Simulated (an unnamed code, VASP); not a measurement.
# Cross-check of ZnCr2Se4 between VASP and the unnamed code, part 2 of 2

Wanted: the spread between two codes on one cell, functional and k mesh. The cell is taken from a series of VASP runs on this material, whose earlier steps may have relaxed, scaled or displaced it; both programs get it as it stands.

VASP 6.6.1 and the unnamed code.

So far. Step 2 (VASP: single point, PBE, DFT+U): The run ends at a pressure of 6.18 GPa, with forces up to 0.51 eV/Å.

In doubt: warnings of the run leave room for a lower electronic state, so energies may not be the lowest and differences between runs may mislead.

## 3. The unnamed code: single point, PBE, DFT+U

Level of this step: the unnamed code beside VASP: Kohn-Sham DFT, plane waves, PBE, DFT+U (unnamed code).

The unnamed code runs on its default PAW (the set named soft_2) files.

The same cell, functional, mesh and smearing now go to the unnamed code, which takes its cutoff from its data sets.

File input.yaml:

```yaml
crystal:
  lattice:
    - [0.0, 5.22, 5.22]
    - [5.22, 0.0, 5.22]
    - [5.22, 5.22, 0.0]
  atoms:
    - { symbol: Zn, position: [0.0, 0.0, 0.0] }
    - { symbol: Zn, position: [0.25, 0.25, 0.25] }
    - { symbol: Cr, position: [0.625, 0.625, 0.625], spin: 3.0 }
    - { symbol: Cr, position: [0.125, 0.625, 0.625], spin: 3.0 }
    - { symbol: Cr, position: [0.625, 0.625, 0.125], spin: -3.0 }
    - { symbol: Cr, position: [0.625, 0.125, 0.625], spin: -3.0 }
    - { symbol: Se, position: [0.3849, 0.3849, 0.3849] }
    - { symbol: Se, position: [0.4047, 0.8651, 0.8651] }
    - { symbol: Se, position: [0.3849, 0.3849, 0.8453] }
    - { symbol: Se, position: [0.8651, 0.4047, 0.8651] }
    - { symbol: Se, position: [0.8453, 0.3849, 0.3849] }
    - { symbol: Se, position: [0.8651, 0.8651, 0.8651] }
    - { symbol: Se, position: [0.3849, 0.8453, 0.3849] }
    - { symbol: Se, position: [0.8651, 0.8651, 0.4047] }
hamiltonian:
  xc: pbe
  pseudopotentials: { kind: paw }
  hubbard: { sites: [{ species: Cr, l: d, u_eff: 3.5 }] }
magnetization:
  spin_polarized: true
kpoints:
  mp_grid: { grid: [6, 6, 6] }
scf:
  occupations: { method: fermi_dirac, width: 0.05 }
  n_extra_bands: 15
output:
  forces: true
  stress: true
  eigenvalues: true
```

On the command line:

```console
$ dft run input.yaml --threads 4 --pin off --max-ram 9216MiB --backend cpu --events-out ev --progress --plain --runs-dir out
```

Numbers of over 12 decimals in the logs are rounded to 6 here.

Output:

```text
Zn: projections on atomic orbitals take those of the free atom [Ar] 3d10 4s2, of charge +0.00 (hamiltonian.pseudopotentials.projection_atoms); the dataset's partial waves leave at most 6.8e-7 of an orbital's norm unspanned inside its sphere
Cr: projections on atomic orbitals take those of the free atom [Ne] 3s2 3p6 3d5 4s1, of charge +0.00 (hamiltonian.pseudopotentials.projection_atoms); the dataset's partial waves leave at most 7.0e-7 of an orbital's norm unspanned inside its sphere
Se: projections on atomic orbitals take those of the free atom [Ar] 3d10 4s2 4p4, of charge +0.00 (hamiltonian.pseudopotentials.projection_atoms); the dataset's partial waves leave at most 2.3e-6 of an orbital's norm unspanned inside its sphere
scf.n_extra_bands = 15 over 104 filled bands (N_el = 208.0): the run solves 119 bands
Engine: dft, x86_64-unknown-linux-gnu
Pseudopotentials: kind: paw
Pseudopotential: Zn, paw, valence charge 12, recommended cutoff 420 eV (normal), Zn.paw
Pseudopotential: Cr, paw, valence charge 14, recommended cutoff 420 eV (normal), Cr.paw
Pseudopotential: Se, paw, valence charge 16, recommended cutoff 420 eV (normal), Se.paw
Functional definition: PBE
  parameter kappa = 0.804
  parameter beta = 0.066725
  exchange = pbe_x(kappa = kappa, mu = beta*pi^2/3)
  correlation = pbe_c(beta = beta)
Crystal: 14 atoms, lattice volume = 284.473 Å³
Basis set: ecut = 420 eV, 5601 PW (Γ), exchange–correlation on 100×100×100 points (8 copies of the dense FFT grid, shifted against one another)
Bands: 119, of which v1, the nominal top of the filled ones, is band 104 counted from 1 (103 counted from 0)
Symmetry: 8 space group operations
Space group: Imma (ITA 74), of the structure as read, at distance tolerance 6.6e-5 Å
Magnetic group: BNS 141.555 (UNI 1215), of the structure as read, at distance tolerance 6.6e-5 Å
k-points: 46 of 216
Non-local potential: Zn, projectors of the file, l = 0: 2, l = 1: 2, l = 2: 3, l = 3: 1
Non-local potential: Cr, projectors of the file, l = 0: 3, l = 1: 2, l = 2: 3, l = 3: 1
Non-local potential: Se, projectors of the file, l = 0: 2, l = 1: 2, l = 2: 3, l = 3: 1
PAW form: soft (Blöchl's): semilocal exchange-correlation on the pseudo side does not see the compensation charge
PAW one-centre angular grid: Zn, 590 points (default); XC on 64 Gauss nodes
PAW one-centre angular grid: Cr, 590 points (default); XC on 64 Gauss nodes
PAW one-centre angular grid: Se, 590 points (default); XC on 64 Gauss nodes
Initial density: superposition of atomic densities (chi_scale 0.1, normalization cell, long waves kept (reshape's long-wave potential 0.01 eV rms))
Starting moments: Σ|m| = 12 μB on 4 of 14 sites
Starting magnetic order: altermagnet, d-wave, planar spin-momentum locking; spin-degenerate planes through Γ normal to [1 -1 1], [1 1 -1] of the run's lattice
Initial wavefunctions: pseudopotential atomic-orbital guess
Functional: x = pbe(κ = 0.804, μ = 0.219515), c = pbe(β = 0.066725)
SCF iter   1: F=—  HF=-63900.029910 eV  |F-HF|=—  |Δ(HF+E_count)|=         —  Δρ=3.59e-2 (↑3.59e-2 ↓3.59e-2)  dr2=1.36e1  dr2_m=1.16e0  M=-0.000 μB ∫|m|=15.659 μB  β_m=1.00  ethr=3.10e-3  ⟨swp⟩=5.6  Hψ=35583  notcnv=0  defer=45
preconditioner: auto → Kerker (q_TF=auto, 2.590 Å⁻¹)  [metal: Δε(μ)=0.008 eV  Ē_g=7.826 eV  σ=0.050 eV  W_gap=0.04  n_scr=64 (ndim 8)  ℏωp=21.6 eV  f_vac=0.029  D(μ)=2.90/eV (n_scr^D=14)]
spin=Collinear: Kerker preconditioning applied to the charge; magnetization (m = ρ↑ − ρ↓) channel mixes plain (no charge-response kernel on spin).
SCF iter   2: F=—  HF=-63900.445388 eV  |F-HF|=—  |Δ(HF+E_count)|=   4.15e-1  Δρ=1.66e-2 (↑1.66e-2 ↓1.66e-2)  dr2=3.18e0  dr2_m=7.24e-2  M=0.000 μB ∫|m|=15.860 μB  β_m=1.00  ethr=3.10e-3  ⟨swp⟩=2.6  Hψ=16585  notcnv=0  defer=346
SCF iter   3: F=—  HF=-63900.996199 eV  |F-HF|=—  |Δ(HF+E_count)|=   5.51e-1  Δρ=1.09e-2 (↑1.09e-2 ↓1.09e-2)  dr2=1.53e0  dr2_m=9.14e-3  M=-0.000 μB ∫|m|=15.820 μB  β_m=0.30  ethr=1.53e-3  ⟨swp⟩=2.5  Hψ=11727  notcnv=0  defer=358
SCF iter   4: F=—  HF=-63901.089716 eV  |F-HF|=—  |Δ(HF+E_count)|=   9.35e-2  Δρ=3.38e-3 (↑3.38e-3 ↓3.38e-3)  dr2=2.02e-1  dr2_m=2.58e-3  M=-0.000 μB ∫|m|=15.775 μB  β_m=1.00  ethr=7.38e-4  ⟨swp⟩=2.3  Hψ=17306  notcnv=0  defer=486
SCF iter   5: F=—  HF=-63901.310978 eV  |F-HF|=—  |Δ(HF+E_count)|=   2.21e-1  Δρ=3.87e-3 (↑3.87e-3 ↓3.87e-3)  dr2=1.47e-1  dr2_m=1.20e-2  M=0.000 μB ∫|m|=15.573 μB  β_m=0.30  ethr=9.70e-5  ⟨swp⟩=2.9  Hψ=15551  notcnv=0  defer=486
SCF iter   6: F=—  HF=-63901.437915 eV  |F-HF|=—  |Δ(HF+E_count)|=   1.27e-1  Δρ=1.78e-3 (↑1.78e-3 ↓1.78e-3)  dr2=2.37e-2  dr2_m=4.74e-3  M=0.000 μB ∫|m|=15.533 μB  β_m=0.30  ethr=7.07e-5  ⟨swp⟩=2.7  Hψ=14230  notcnv=0  defer=492
SCF iter   7: F=—  HF=-63901.528224 eV  |F-HF|=—  |Δ(HF+E_count)|=   9.03e-2  Δρ=2.26e-3 (↑2.26e-3 ↓2.26e-3)  dr2=6.10e-2  dr2_m=9.43e-4  M=-0.000 μB ∫|m|=15.523 μB  β_m=1.00  ethr=1.14e-5  ⟨swp⟩=2.3  Hψ=22372  notcnv=0  defer=528
SCF iter   8: F=—  HF=-63901.563909 eV  |F-HF|=—  |Δ(HF+E_count)|=   3.57e-2  Δρ=1.15e-3 (↑1.15e-3 ↓1.15e-3)  dr2=2.33e-3  dr2_m=2.18e-3  M=-0.000 μB ∫|m|=15.373 μB  β_m=0.30  ethr=1.14e-5  ⟨swp⟩=2.3  Hψ=14379  notcnv=0  defer=550
[...]
Mixer restart at iter 15: flushing history
spin-set hold released at iteration 15 (site moments contracting): the magnetisation degrees of freedom join the quasi-Newton model from the next iteration; the mixer history was flushed
SCF iter  16: F=—  HF=-63901.634963 eV  |F-HF|=—  |Δ(HF+E_count)|=   1.47e-3  Δρ=6.85e-4 (↑6.85e-4 ↓6.85e-4)  dr2=1.69e-4  dr2_m=1.19e-3  M=-0.000 μB ∫|m|=15.025 μB  β_m=0.32  ethr=4.57e-8  ⟨swp⟩=2.0  Hψ=15870  notcnv=0  defer=532
SCF iter  17: F=—  HF=-63901.637972 eV  |F-HF|=—  |Δ(HF+E_count)|=   3.01e-3  Δρ=3.33e-4 (↑3.33e-4 ↓3.33e-4)  dr2=2.09e-5  dr2_m=2.78e-4  M=-0.000 μB ∫|m|=14.946 μB  β_m=0.53  ethr=4.57e-8  ⟨swp⟩=3.0  Hψ=22064  notcnv=0  defer=534
SCF iter  18: F=—  HF=-63901.638826 eV  |F-HF|=—  |Δ(HF+E_count)|=   8.55e-4  Δρ=1.02e-4 (↑1.02e-4 ↓1.02e-4)  dr2=1.41e-5  dr2_m=2.43e-5  M=0.000 μB ∫|m|=14.871 μB  β_m=0.68  ethr=1.01e-8  ⟨swp⟩=3.0  Hψ=23412  notcnv=0  defer=560
SCF iter  19: F=—  HF=-63901.638865 eV  |F-HF|=—  |Δ(HF+E_count)|=   3.87e-5  Δρ=4.41e-5 (↑4.41e-5 ↓4.41e-5)  dr2=2.53e-5  dr2_m=4.49e-7  M=0.000 μB ∫|m|=14.862 μB  β_m=0.81  ethr=6.79e-9  ⟨swp⟩=2.0  Hψ=20274  notcnv=0  defer=566
SCF iter  20: F=—  HF=-63901.638865 eV  |F-HF|=—  |Δ(HF+E_count)|=   7.80e-8  Δρ=2.31e-5 (↑2.31e-5 ↓2.31e-5)  dr2=6.63e-6  dr2_m=2.52e-7  M=-0.000 μB ∫|m|=14.862 μB  β_m=0.78  ethr=6.79e-9  ⟨swp⟩=2.0  Hψ=12913  notcnv=0  defer=566
SCF iter  21: F=—  HF=-63901.638864 eV  |F-HF|=—  |Δ(HF+E_count)|=   7.48e-7  Δρ=6.26e-6 (↑6.26e-6 ↓6.26e-6)  dr2=4.09e-7  dr2_m=3.85e-9  M=0.000 μB ∫|m|=14.862 μB  β_m=0.61  ethr=3.19e-9  ⟨swp⟩=2.0  Hψ=13992  notcnv=0  defer=566
SCF iter  22: F=-63901.638864 eV  HF=-63901.638864 eV  |F-HF|=2.67e-8  |Δ(HF+E_count)|=   1.66e-7  Δρ=2.10e-6 (↑2.10e-6 ↓2.10e-6)  dr2=7.89e-8  dr2_m=8.48e-10  M=0.000 μB ∫|m|=14.862 μB  ethr=4.81e-11  ⟨swp⟩=8.3  Hψ=45976  notcnv=0
SCF 1 converged in 22 iterations: F = -63901.638864 eV  dr2 = 7.89e-8
  greatest PAW one-centre occupation: 1.000 electrons in one spin orbital (limit 2), on the Cr atom at site 3 (counted from 0), in its partial waves of l = 0
WARN: an SCF from ferromagnetic starting moments (0.00, 0.00, -3.18, -3.18, -3.18, -3.18, 0.00, 0.00, 0.00, 0.00, 0.00, 0.00, 0.00, 0.00 Bohr magnetons, atom by atom) was not made, by what the run has read of turns of its moments that order reads lower: the deck asks for what bars it, or types moments that do (magnetization.spin_polarized, in the input reference, names some of the keys), or the run goes by scf.lower_state_search: light, the default, which as a rule tries one only behind a close that has lost an order of both signs, or on which an open d or half-filled 4f shell of a PAW file has lost a moment that was set nearer to Hund's than to what is left; [rest of the remark cut]
SCF converged after 22 iterations
Magnetization: 0.0000 μB (104.0000 up, 104.0000 down)
Absolute magnetization: 14.8691 μB (∫|ρ↑−ρ↓|, with the PAW one-centre terms)
Spin contamination: 6.6937 ħ² per cell (⟨S²⟩ above its minimum at these occupations)
Per-site moments (μB) at R_I (Å): [(2.8563475391760704e-10, 1.006229), (2.8563528819235204e-10, 1.006229), (3.009591, 1.035747), (3.009591, 1.035747), (-3.009591, 1.035747), (-3.009591, 1.035747), (0.047164, 1.006229), (0.047164, 1.006229), (-0.047164, 1.006229), (-0.047164, 1.006229), (0.047164, 1.006229), (0.047164, 1.006229), (-0.047164, 1.006229), (-0.047164, 1.006229)]
Free energy (F): -63901.638864 eV
Harris-Foulkes:  -63901.638864 eV  (|F-HF|=2.67e-8)
Internal energy: -63901.638595 eV  (E = F + TS)
E sigma→0 (E₀):  -63901.638730 eV
Entropy (-TS):   -0.000269 eV (-0.019 meV/atom)
Fermi energy:    9.960051 eV
--- Per-component energies (eV) ---
  E_band       = -3872.307041
  E_kinetic    = 2587.591512
  E_local      = -29990.046979  (includes V_loc(G=0)·N_el)
  E_nonlocal   = -3211.295875
  E_hartree    = 14184.957639
  E_xc         = -1667.993189
  E_vxc        = -1603.500708  (∫ρ·V_xc dr)
  E_hubbard    = 7.454664  (on-site DFT+U / exact-exchange correction)
  E_vhub       = -18.287136  (the Hubbard potential's part of the band-sum identity)
  E_paw        = -23734.134165  (= ΣΔE_a)
  E_vpaw       = -6.689458  (= ΣTr[D̂ρ^β])
  E_aug_tail   = -0.004018  (compensation charges beyond the density's cutoff)
  E_ewald      = -22078.168185
  E_smearing   = -0.000269  (= −TS)
  E_closure    = -0.000000  (closes the sum)
  Σ components = -63901.638864   (vs F -63901.638864, Δ=0.00e0)
--- Forces (eV/Å), atoms counted from 1 ---
  atom   1  Zn     0.00000001     0.00000000    -0.00000000
  atom   2  Zn    -0.00000001    -0.00000000     0.00000000
  atom   3  Cr     0.00000000     0.00000000     0.00000000
  atom   4  Cr     0.00000000     0.00000000     0.00000000
  atom   5  Cr    -0.00000000     0.00000000    -0.00000000
  atom   6  Cr    -0.00000000     0.00000000     0.00000000
  atom   7  Se    -0.27953334    -0.24659409    -0.24659409
  atom   8  Se     0.27953334    -0.24659409    -0.24659409
  atom   9  Se     0.27953334     0.24659410    -0.24659410
  atom  10  Se    -0.27953334     0.24659410    -0.24659410
  atom  11  Se    -0.27953334     0.24659409     0.24659409
  atom  12  Se     0.27953334     0.24659409     0.24659409
  atom  13  Se     0.27953334    -0.24659410     0.24659410
  atom  14  Se    -0.27953334    -0.24659410     0.24659410
  max |Σ_I F_I| component: 8.33e-17 eV/Å
--- Stress (GPa, compression-positive) ---
        6.210382       0.000000      -0.000000
        0.000000       5.894056      -0.000000
       -0.000000      -0.000000       5.894056
  P = ⅓ Tr σ = 5.9995 GPa (59.995 kbar)
--- Band table (eV; the first three rows and the last of 92) ---
  k-point 0 ↑: bands = [... 100 lower, 8.2663, 9.6935, 9.6946, 9.6970, 11.3197, 11.4704, 11.4773, 11.6389, ... 11 higher]
  k-point 1 ↑: bands = [... 100 lower, 8.3196, 9.1398, 9.5986, 9.6153, 11.0746, 11.3133, 11.4940, 11.6098, ... 11 higher]
  k-point 2 ↑: bands = [... 100 lower, 8.3496, 8.5047, 9.3435, 9.3791, 10.7470, 11.1629, 11.2752, 11.5337, ... 11 higher]
  k-point 45 ↓: bands = [... 100 lower, 8.3982, 8.3985, 8.8225, 8.8711, 10.6001, 10.8761, 11.1689, 11.1729, ... 11 higher]
Occupation matrices written to <dir>
```

Wall time 1.7 min (4 threads of Intel Xeon Platinum 8488C (Sapphire Rapids), shared host); peak memory 3.3 GiB; 6.3 min of CPU time.

The run ends at a pressure of 6.00 GPa, with forces up to 0.45 eV/Å.

## 4. Side by side

Known differences besides the potentials themselves: U acts on the PAW sphere in VASP and on atomic orbitals in the unnamed code, so only states and trends compare; the data sets hold 208 valence electrons in the unnamed code (default PAW (the set named soft_2) files) and 120 in VASP; the cutoff is 420 eV in the unnamed code and 350 eV in VASP (PREC = Normal); site moments are counted in spheres of each program's own size. Total energies have different zeros and are not compared.

The two programs side by side:

| quantity | unnamed code | VASP | difference |
| --- | --- | --- | --- |
| pressure (GPa) | 6.00 | 6.18 | -0.18 |
| gap on the k mesh (eV) | 0.471 | 0.711 | -0.239 |
| moment on Cr3 (μB) | 3.01 | 3.12 | -0.11 |
| moment on Cr4 (μB) | 3.01 | 3.12 | -0.11 |
| moment on Cr5 (μB) | -3.01 | -3.12 | +0.11 |
| moment on Cr6 (μB) | -3.01 | -3.12 | +0.11 |

Forces on 7 of the 14 atoms, those with the largest forces and the largest differences (eV/Å; atoms numbered as in POSCAR):

| atom | unnamed code x, y, z | VASP x, y, z |
| --- | --- | --- |
| Se7 | -0.280, -0.247, -0.247 | -0.314, -0.289, -0.289 |
| Se8 | 0.280, -0.247, -0.247 | 0.314, -0.289, -0.289 |
| Se9 | 0.280, 0.247, -0.247 | 0.314, 0.289, -0.289 |
| Se10 | -0.280, 0.247, -0.247 | -0.314, 0.289, -0.289 |
| Se11 | -0.280, 0.247, 0.247 | -0.314, 0.289, 0.289 |
| Se12 | 0.280, 0.247, 0.247 | 0.314, 0.289, 0.289 |
| Se13 | 0.280, -0.247, 0.247 | 0.314, -0.289, 0.289 |

The forces differ by 30 meV/Å r.m.s., which is 13.3 % of the r.m.s. force of 0.22 eV/Å (both taken over all components). A gap on the mesh is an upper bound, since the band edges may lie between its points. The unnamed code's pressure holds a Pulay correction of 0.04 GPa; VASP's holds none.

## 5. Outcome

| Item | Value |
| --- | --- |
| r.m.s. force difference (single point, PBE, DFT+U) | 13 % of the r.m.s. force |
| difference in gap on the k mesh (single point, PBE, DFT+U) | -0.24 eV |

What this shows: The r.m.s. force difference is 13 % of the r.m.s. force (single point, PBE, DFT+U). How closely two codes agree says nothing of how well the functional describes the real material.

[Lines on the potential files, build, host, timing and source positions are cut from VASP's logs without a mark.]

[Logs are printed without paths, hosts, clocks, repeated set-up lines and the standing remarks that a program may print on its own settings, such as how far it seeks lower states.]

[Hosts, paths, dates, database ids (printed as entryN), source tags and the programs' standing remarks are cut or masked in the printed files.]
